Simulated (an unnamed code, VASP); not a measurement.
# AlAs: VASP beside the unnamed code, part 2 of 2

Wanted: the spread between two codes on one cell, functional and k mesh.

VASP 6.6.1 and the unnamed code.

So far: Set-up; the unnamed code: relaxation of cell and atoms, LDA; VASP: relaxation of cell and atoms, LDA.

**4. Side by side**

Known differences besides the PAW data sets themselves: the two LDA forms differ slightly; both relaxations stop at a tolerance, which leaves soft axes loose, and VASP keeps its plane-wave basis; the data sets hold 18 valence electrons in the unnamed code (default PAW (the set named soft_2) files) and 8 in VASP; the cutoff is 420 eV in the unnamed code and 450 eV in VASP; the unnamed code makes its cores anew for this functional, VASP keeps those of its LDA data sets; the unnamed code adds a Pulay correction to the stress that steers its cell, VASP none. Total energies have different zeros and are not compared.

The two programs side by side:

```tsv
quantity	unnamed code	VASP	difference
volume (Å³)	44.59	44.79	-0.45 %
edge a after relaxation, in the typed setting (Å)	3.980	3.986	-0.15 %
```

The walks stopped with 0.00 GPa left in the unnamed code and 0.00 GPa in VASP; each walk ends within a tolerance, so the volume difference is uncertain by about these residues over the bulk modulus, most in soft cells.

**5. VASP: relaxation of cell and atoms, PBE**

The relaxed volume is the usual yardstick between codes: its relative difference is about their pressure difference at one cell divided by the bulk modulus. The cell compared in this pair holds 47.10 Å³, against 45.35 Å³ for the pair before.

INCAR

```
SYSTEM = AlAs
PREC = Accurate
ENCUT = 450
EDIFF = 1E-07
NELM = 100
ISMEAR = 0
SIGMA = 0.03
LREAL = .FALSE.
ALGO = Normal
GGA = PE
NBANDS = 10
LORBIT = 11
LWAVE = .FALSE.
LCHARG = .FALSE.
KPAR = 2
IBRION = 2
NSW = 50
ISIF = 3
EDIFFG = -0.002
```

POSCAR

```
AlAs
1.0
    0.0000000000      2.8662831272      2.8662831272
    2.8662831272      0.0000000000      2.8662831272
    2.8662831272      2.8662831272      0.0000000000
As Al
1 1
Direct
    0.7500000000      0.7500000000      0.7500000000
    0.0000000000      0.0000000000      0.0000000000
```

KPOINTS

```
Automatic mesh
0
Gamma
10 10 10
0 0 0
```

Potentials, in the order of the species: As and Al (PBE family, release 64).

Started as:

```
> mpirun -np 2 vasp_std
```

Numbers of over 12 decimals in the logs are rounded to 6 here.

Log:

```text
[banner, memory and clock lines left out]
running    2 mpi-ranks, on    1 nodes
[...]
LDA part: xc-table for (Slater+PW92), standard interpolation
 POSCAR, INCAR and KPOINTS ok, starting setup
[...]
entering main loop
       N       E                     dE             d eps       ncg     rms          rms(c)
DAV:   1     0.123242748383E+02    0.12324E+02   -0.28140E+03   948   0.528E+02
DAV:   2    -0.877334503758E+01   -0.21098E+02   -0.19738E+02  1284   0.836E+01
DAV:   3    -0.959683438838E+01   -0.82349E+00   -0.82268E+00  1144   0.175E+01
DAV:   4    -0.960301740675E+01   -0.61830E-02   -0.61821E-02  1122   0.184E+00
[...]
DAV:  12    -0.938837969815E+01   -0.69568E-08   -0.15240E-06  1048   0.717E-03    0.287E-03
DAV:  13    -0.938837982514E+01   -0.12699E-06   -0.69536E-07  1034   0.375E-03    0.143E-03
DAV:  14    -0.938837981351E+01    0.11628E-07   -0.29807E-08   532   0.966E-04
   1 F= -.93883798E+01 E0= -.93883798E+01  d E =-.938838E+01
[...]
reached required accuracy - stopping structural energy minimisation
```

OUTCAR, selected parts (step 5):

```text
  Total        0.0018691      0.0018691      0.0018691     -0.0000000      0.0000000      0.0000000
  in kB        0.0635859      0.0635859      0.0635859     -0.0000000      0.0000000      0.0000000
  external PRESSURE =       0.0635859 kB  Pullay stress =       0.0000000 kB

 POSITION                                       TOTAL-FORCE (eV/Angst)
 -----------------------------------------------------------------------------------
      4.29942      4.29942      4.29942        -0.000000     -0.000000     -0.000000
      0.00000      0.00000      0.00000         0.000000      0.000000      0.000000
 -----------------------------------------------------------------------------------
    total drift:                                0.000000      0.000000      0.000000

  FREE ENERGIE OF THE ION-ELECTRON SYSTEM (eV)
  ---------------------------------------------------
  free  energy   TOTEN  =        -9.3883798135 eV

  energy  without entropy=       -9.3883798135  energy(sigma->0) =       -9.38837981

[... 2 parts as in an earlier step ...]

[... 2 further parts left out ...]
[key lines of the parts left out:]
E-fermi :   3.7468
```

**6. The unnamed code: relaxation of cell and atoms, PBE**

The same cell, functional, mesh and smearing now go to the unnamed code, which takes its cutoff from its data sets.

The cell comes out of the VASP series on this material, whose earlier steps may have relaxed, scaled or displaced it; both programs get it as it stands.

input.yaml

```yaml
crystal:
  lattice:
    - [0.0, 2.8662831272, 2.8662831272]
    - [2.8662831272, 0.0, 2.8662831272]
    - [2.8662831272, 2.8662831272, 0.0]
  atoms:
    - { symbol: As, position: [0.75, 0.75, 0.75] }
    - { symbol: Al, position: [0.0, 0.0, 0.0] }
hamiltonian:
  xc: pbe
  pseudopotentials: { kind: paw }
kpoints:
  mp_grid: { grid: [10, 10, 10] }
scf:
  occupations: { method: gaussian, width: 0.03 }
relax:
  f_tol: 0.01
  max_steps: 60
  cell: { stress_tol: 0.05 }
output:
  forces: true
  stress: true
```

Started as:

```
> dft run input.yaml --threads 4 --pin off --max-ram 9216MiB --backend cpu --events-out ev --progress --plain --runs-dir out
```

Log:

```text
[...]
Crystal: 2 atoms, lattice volume = 47.096 Å³
Basis set: ecut = 420 eV, 941 PW (Γ), exchange–correlation on 60×60×60 points (8 copies of the dense FFT grid, shifted against one another)
Bands: 13, of which v1, the nominal top of the filled ones, is band 9 counted from 1 (8 counted from 0)
Symmetry: 24 space group operations
[...]
k-points: 47 of 1000 (time reversal used)
[...]
0.000000      -0.014271       0.000000
        0.000000       0.000000      -0.014271
  P = ⅓ Tr σ = -0.0143 GPa (-0.143 kbar)
--- Relaxed structure (2 steps of the walk, 2 accepted, 1 SCFs on fresh bases) ---
[...]
cell:  # Å, volume = 47.0060 Å³
    - [0.0, 2.864448, 2.864448]
    - [2.864448, 0, 2.864448]
    - [2.864448, 2.864448, 0]
  atoms:
    - { symbol: As, position: [0.75, 0.75, 0.75] }
    - { symbol: Al, position: [0, 0, 0] }
[key lines of the parts left out:]
SCF converged after 5 iterations
Free energy (F): -5394.615832 eV
Fermi energy:    6.732454 eV
```

Elapsed: 2 s, on 4 threads of Arm Neoverse V1, shared host; peak memory 0.35 GiB; 7 s of CPU time.

**7. Side by side**

What differs besides the data sets and the points named for the pairs above, as far as they apply: VASP leaves aspherical gradient terms in its spheres out (LASPH is not set), the unnamed code keeps them. Total energies have different zeros and are not compared.

Both answers:

```tsv
quantity	unnamed code	VASP	difference
volume (Å³)	47.01	47.10	-0.19 %
edge a after relaxation, in the typed setting (Å)	4.051	4.053	-0.06 %
```

The walks stopped with -0.01 GPa left in the unnamed code and 0.01 GPa in VASP; each walk ends within a tolerance, so the volume difference is uncertain by about these residues over the bulk modulus, most in soft cells.

**8. Outcome**

| Quantity | Value |
| --- | --- |
| difference in volume (relaxation of cell and atoms, LDA) | -0.45 % |
| difference in volume (relaxation of cell and atoms, PBE) | -0.19 % |

The difference in volume is -0.45 % (relaxation of cell and atoms, LDA), within the 1.2 % picked in this series as the mark of a large difference, as far as the stopping tolerances let one tell. How closely two codes agree says nothing of how well the functional describes the real material.

[Lines on the potential files, build, host, timing and source positions are cut from VASP's logs without a mark.]

[Logs are printed without paths, hosts, clocks, repeated set-up lines and the standing remarks that a program may print on its own settings, such as how far it seeks lower states.]

[Hosts, paths, dates, database ids (printed as entryN), source tags and the programs' standing remarks are cut or masked in the printed files.]
